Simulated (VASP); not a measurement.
# Zr4FeCo (I422) in VASP: single point with PBEsol

Aim: the single point of Zr4FeCo with PBEsol.

Everything below comes from runs of VASP 6.6.1. Logs are shortened: lines on timing, memory, paths and dates and some standing lists are left out, and cuts for length are marked.

## (1) The crystal as given

It takes space group I422 (No. 97, tetragonal). Conventional cell: a = 6.288 Å, b = 6.288 Å, c = 5.683 Å, α = 90.00°, β = 90.00°, γ = 90.00°. Zr (site symmetry 2) is surrounded by 2 Co at 2.72 Å and 2 Fe at 2.72 Å and 2 Zr at 3.12 Å. Around Fe (site symmetry 422) lie 8 Zr at 2.72 Å and 2 Co at 2.84 Å. Around Co (site symmetry 422) lie 8 Zr at 2.72 Å and 2 Fe at 2.84 Å.

The cell comes from a database or a generator and needn't be the stable form of this composition.

## (2) Single point, PBEsol, collinear spin, typed start

File INCAR:

```
PREC = Accurate
ENCUT = 520
EDIFF = 1E-6
ISMEAR = -1
SIGMA = 0.1
LREAL = False
LASPH = True
NELM = 150
ALGO = Normal
ISIF = 2
LWAVE = False
LCHARG = False
ISPIN = 2
MAGMOM = 0 0 0 0 2.8 2
LORBIT = 11
LMAXMIX = 4
GGA = PS
NBANDS = 46
KPAR = 4
```

File KPOINTS:

```
regular mesh
0
Gamma
  10 10 10
```

File POSCAR:

```
Zr4FeCo
1.0
   -3.1439468650      3.1439468650      2.8414203400
    3.1439468650     -3.1439468650      2.8414203400
    3.1439468650      3.1439468650     -2.8414203400
Zr Fe Co
4 1 1
Direct
    0.9269653600      0.4269653600      0.8539307100
    0.5730346400      0.0730346400      0.1460692900
    0.0730346400      0.9269653600      0.5000000000
    0.4269653600      0.5730346400      0.5000000000
    0.5000000000      0.5000000000      0.0000000000
    0.0000000000      0.0000000000      0.0000000000
```

Potentials or basis: VASP PAW PBE potentials, release 64 (Zr_sv, Fe, Co).

Started as:

```console
$ cat potpaw_PBE.64/Zr_sv/POTCAR potpaw_PBE.64/Fe/POTCAR potpaw_PBE.64/Co/POTCAR > POTCAR
$ mpirun -np 4 vasp_std > vasp.out
```

OUTCAR:

```text
PREC = Accurate
   ENCUT = 520
   EDIFF = 1E-6
   ISMEAR = -1
   LREAL = False
   LASPH = True
   NELM = 150
   ISIF = 2
   ISPIN = 2
   LORBIT = 11
   GGA = PS

 ion  position               nearest neighbor table
   1  0.927  0.427  0.854-   5 2.72   6 2.72   5 2.72   6 2.72   2 3.12   2 3.12   2 3.15   3 3.28
                             4 3.28   3 3.28   4 3.28   4 3.61   3 3.61   3 3.61   4 3.61
   2  0.573  0.073  0.146-   5 2.72   6 2.72   5 2.72   6 2.72   1 3.12   1 3.12   1 3.15   4 3.28
                             3 3.28   3 3.28   4 3.28   3 3.61   4 3.61   3 3.61   4 3.61
   3  0.073  0.927  0.500-   5 2.72   6 2.72   6 2.72   5 2.72   4 3.12   4 3.12   4 3.15   1 3.28
                             2 3.28   1 3.28   2 3.28   2 3.61   1 3.61   1 3.61   2 3.61
   4  0.427  0.573  0.500-   6 2.72   5 2.72   5 2.72   6 2.72   3 3.12   3 3.12   3 3.15   1 3.28
                             2 3.28   2 3.28   1 3.28   1 3.61   2 3.61   1 3.61   2 3.61
   5  0.500  0.500  0.000-   2 2.72   1 2.72   4 2.72   4 2.72   3 2.72   3 2.72   1 2.72   2 2.72
                             6 2.84   6 2.84
   6  0.000  0.000  0.000-   2 2.72   1 2.72   3 2.72   3 2.72   4 2.72   4 2.72   1 2.72   2 2.72
                             5 2.84   5 2.84

  LATTYP: Found a body centered tetragonal cell.
 ALAT       =     6.2878937300
 C/A-ratio  =     0.9037749243

  Lattice vectors:

 A1 = (  -3.1439468650,   3.1439468650,   2.8414203400)
 A2 = (   3.1439468650,  -3.1439468650,   2.8414203400)
 A3 = (   3.1439468650,   3.1439468650,  -2.8414203400)

Analysis of symmetry for initial positions (statically):
=====================================================================
 Subroutine PRICEL returns:
 Original cell was already a primitive cell.

 Routine SETGRP: Setting up the symmetry group for a
 body centered tetragonal supercell.

 Subroutine GETGRP returns: Found  8 space group operations
 (whereof  8 operations were pure point group operations)
 out of a pool of 16 trial point group operations.

The static configuration has the point symmetry D_4 .

Analysis of symmetry for dynamics (positions and initial velocities):
=====================================================================
 Subroutine PRICEL returns:
 Original cell was already a primitive cell.

 Routine SETGRP: Setting up the symmetry group for a
 body centered tetragonal supercell.

 Subroutine GETGRP returns: Found  8 space group operations
 (whereof  8 operations were pure point group operations)
 out of a pool of 16 trial point group operations.

The dynamic configuration has the point symmetry D_4 .

Analysis of structural, dynamic, and magnetic symmetry:
=====================================================================
 Subroutine PRICEL returns:
 Original cell was already a primitive cell.

 Routine SETGRP: Setting up the symmetry group for a
 body centered tetragonal supercell.

 Subroutine GETGRP returns: Found  8 space group operations
 (whereof  8 operations were pure point group operations)
 out of a pool of 16 trial point group operations.

The overall configuration has the point symmetry D_4 .

 Subroutine INISYM returns: Found  8 space group operations
 (whereof  8 operations are pure point group operations),
 and found     1 'primitive' translations

----------------------------------------------------------------------------------------

                                     Primitive cell

  volume of cell :     112.3430

  direct lattice vectors                    reciprocal lattice vectors
    -3.143946865  3.143946865  2.841420340     0.000000000  0.159035767  0.175968333
     3.143946865 -3.143946865  2.841420340     0.159035767  0.000000000  0.175968333
     3.143946865  3.143946865 -2.841420340     0.159035767  0.159035767  0.000000000

  length of vectors
     5.276596756  5.276596756  5.276596756     0.237186065  0.237186065  0.224910538

  position of ions in fractional coordinates (direct lattice)
     0.926965360  0.426965360  0.853930710
     0.573034640  0.073034640  0.146069290
     0.073034640  0.926965360  0.500000000
     0.426965360  0.573034640  0.500000000
     0.500000000  0.500000000  0.000000000
     0.000000000  0.000000000  0.000000000

[... 61 lines left out ...]
 [... further k-points ...]
   k-points           NKPTS =    102   k-points in BZ     NKDIM =    102   number of bands    NBANDS=     46
   number of dos      NEDOS =    301   number of ions     NIONS =      6
   total plane-waves  NPLWV =  64000
   dimension x,y,z NGX =    40 NGY =   40 NGZ =   40
   dimension x,y,z NGXF=    80 NGYF=   80 NGZF=   80
   ions per type =               4   1   1
   NGX,Y,Z   is equivalent  to a cutoff of  12.60, 12.60, 12.60 a.u.
   NGXF,Y,Z  is equivalent  to a cutoff of  25.21, 25.21, 25.21 a.u.
 SYSTEM =  unknown system
   PREC   = accura    normal or accurate (medium, high low for compatibility)
   ISTART =      0    job   : 0-new  1-cont  2-samecut
   ICHARG =      2    charge: 1-file 2-atom 10-const
   ISPIN  =      2    spin polarized calculation?
   LNONCOLLINEAR =      F non collinear calculations
   LSORBIT =      F    spin-orbit coupling
   LASPH  =      T    aspherical Exc in radial PAW
   ENCUT  =  520.0 eV  38.22 Ry    6.18 a.u.   9.81  9.81  9.81*2*pi/ulx,y,z
   NELM   =    150;   NELMIN=  2; NELMDL= -5     # of ELM steps
   EDIFF  = 0.1E-05   stopping-criterion for ELM
   LREAL  =      F    real-space projection
   EDIFFG = 0.1E-04   stopping-criterion for IOM
   NSW    =      0    number of steps for IOM
   IBRION =     -1    ionic relax: 0-MD 1-quasi-New 2-CG
   NFREE  =      0    steps in history (QN), initial steepest desc. (CG)
   ISIF   =      2    stress and relaxation
   ISYM   =      2    0-nonsym 1-usesym 2-fastsym
   POTIM  = 0.5000    time-step for ionic-motion
   TEBEG  =    0.0;   TEEND  =   0.0 temperature during run
   PSTRESS=    0.0 pullay stress
   NELECT =      65.0000    total number of electrons
   NUPDOWN=      -1.0000    fix difference up-down
   EMIN   =  10.00;   EMAX   =-10.00  energy-range for DOS
   EFERMI =   0.00;   METHOD = LEGACY
   ISMEAR =    -1;   SIGMA  =   0.10  broadening in eV -4-tet -1-fermi 0-gaus
   EFERMI_NEDOS =   21; number of points for ismear=-14 and -15
   IALGO  =     38    algorithm
   IMIX   =      4    mixing-type and parameters
     AMIX     =   0.40;   BMIX     =  1.00
     AMIX_MAG =   1.60;   BMIX_MAG =  1.00
  volume/ion in A,a.u.               =      18.72       126.35
  Fermi-wavevector in a.u.,A,eV,Ry     =   1.364156  2.577881 25.319370  1.860921
  Thomas-Fermi vector in A             =   2.490496
   LORBIT       =     11    0 simple, 1 ext, 2 COOP (PROOUT), +10 PAW based schemes
   GGA     = PS    functional components
   LHFCALC =     F    Hartree Fock is set to
   AEXX    =    0.0000 exact exchange contribution
   IVDW    =     0    specifies the selected vdW correction
   LEPSILON=     F    determine dielectric tensor
   LRPA    =     F    only Hartree local field effects (RPA)
 spin polarized calculation
  energy-cutoff  :      520.00
  volume of cell :      112.34
 maximum number of plane-waves:      3063
   NGX = 19   NGY = 19   NGZ = 19

 number of electron      65.0000001 magnetization       0.0010156

 Free energy of the ion-electron system (eV)
  ---------------------------------------------------
  ext. energy  EPLUGINS =         0.00000000
  ---------------------------------------------------
  free energy    TOTEN  =       -54.39944486 eV

  energy without entropy =      -54.18785678  energy(sigma->0) =      -54.29365082

 E-fermi :   8.7325     XC(G=0): -11.7533

 val. band max:        8.7315522688   @ k =  -0.1000   0.1000   0.1000
 cond. band min:       8.7325670222   @ k =  -0.1000   0.1000   0.1000
 fundamental gap:      0.0010147534
 Fermi energy:         8.7325446868

 spin component 1

 k-point     1 :       0.0000    0.0000    0.0000
  band No.  band energies     occupation
      1     -39.7257      1.00000
      2     -39.6304      1.00000
      3     -39.5843      1.00000
      4     -39.5843      1.00000
      5     -18.0994      1.00000
      6     -17.9670      1.00000
[... 1117 lines left out ...]
     43      12.1398      0.00000
     44      12.2806      0.00000

 [... further k-points ...]

 spin component 2

 k-point     1 :       0.0000    0.0000    0.0000
  band No.  band energies     occupation
      1     -39.7258      1.00000
      2     -39.6305      1.00000
      3     -39.5844      1.00000
      4     -39.5844      1.00000
      5     -18.0995      1.00000
      6     -17.9671      1.00000
[... 1117 lines left out ...]
     43      12.1399      0.00000
     44      12.2806      0.00000

 [... further k-points ...]

 [bands above 44 left out]

------------------------ aborting loop because EDIFF is reached ----------------------------------------

  FORCE on cell =-STRESS in cart. coord.  units (eV):
  Direction    XX          YY          ZZ          XY          YZ          ZX
  --------------------------------------------------------------------------------------
  -------------------------------------------------------------------------------------
  Total       -3.7546635     -3.7546635     -4.3882438      0.0000000      0.0000000      0.0000000
  in kB      -53.5470718    -53.5470718    -62.5828678      0.0000000      0.0000000      0.0000000
  external PRESSURE =     -56.5590038 kB  Pullay stress =       0.0000000 kB

 VOLUME and BASIS-vectors are now :
 -----------------------------------------------------------------------------
  energy-cutoff  :      520.00
  volume of cell :      112.34
      direct lattice vectors                 reciprocal lattice vectors
    -3.143946865  3.143946865  2.841420340     0.000000000  0.159035767  0.175968333
     3.143946865 -3.143946865  2.841420340     0.159035767  0.000000000  0.175968333
     3.143946865  3.143946865 -2.841420340     0.159035767  0.159035767  0.000000000

 POSITION                                       TOTAL-FORCE (eV/Angst)
 -----------------------------------------------------------------------------------
      1.11274      4.25669      1.42071         0.064447      0.064447     -0.000000
     -1.11274      2.03121      1.42071        -0.064447     -0.064447      0.000000
      4.25669     -1.11274      1.42071         0.064447     -0.064447     -0.000000
      2.03121      1.11274      1.42071        -0.064447      0.064447     -0.000000
      0.00000      0.00000      2.84142        -0.000000     -0.000000     -0.000000
      0.00000      0.00000      0.00000        -0.000000     -0.000000     -0.000000
 -----------------------------------------------------------------------------------
    total drift:                                0.000000     -0.000000      0.000000

  FREE ENERGIE OF THE ION-ELECTRON SYSTEM (eV)
  ---------------------------------------------------
  free  energy   TOTEN  =       -54.3994448550 eV

  energy  without entropy=      -54.1878567817  energy(sigma->0) =      -54.29365082

 total charge

# of ion       s       p       d       tot
------------------------------------------
    1        2.232   5.971   1.626   9.829
    2        2.232   5.971   1.626   9.829
    3        2.232   5.971   1.626   9.829
    4        2.232   5.971   1.626   9.829
    5        0.554   0.417   6.378   7.350
    6        0.553   0.436   7.340   8.330
--------------------------------------------------
tot         10.034  24.737  20.223  54.995

 magnetization (x)

# of ion       s       p       d       tot
------------------------------------------
    1       -0.000  -0.000  -0.000  -0.000
    2       -0.000  -0.000  -0.000  -0.000
    3       -0.000  -0.000  -0.000  -0.000
    4       -0.000  -0.000  -0.000  -0.000
    5        0.000   0.000   0.002   0.002
    6       -0.000  -0.000  -0.000  -0.000
--------------------------------------------------
tot         -0.000  -0.000   0.001   0.001
```

Wall time 5.2 min (4 MPI ranks of AMD EPYC 7R13 (Zen 3), shared host); peak memory 0.84 GiB.

Results:

```yaml
Free_energy: -54.3994 eV
Pressure: -5.7 GPa
Largest_force: 0.091 eV/Å
Band_gap_on_the_k_mesh: none (metal or under the smearing width)
Net_moment: 0.00 μB per cell
Valence_electrons_inside_the_program's_atomic_spheres: Zr 9.83; Fe 7.35; Co 8.33
```

Forces in eV/Å, atoms in the order of the input:
```
Zr   0.064  0.064  0.000
Zr  -0.064 -0.064  0.000
Zr   0.064 -0.064  0.000
Zr  -0.064  0.064  0.000
Fe   0.000  0.000  0.000
Co   0.000  0.000  0.000
```

Caveat: the starting moments collapsed, and a magnetic state may lie lower; the PAW data sets were made with another functional, which shifts forces and pressure a little.
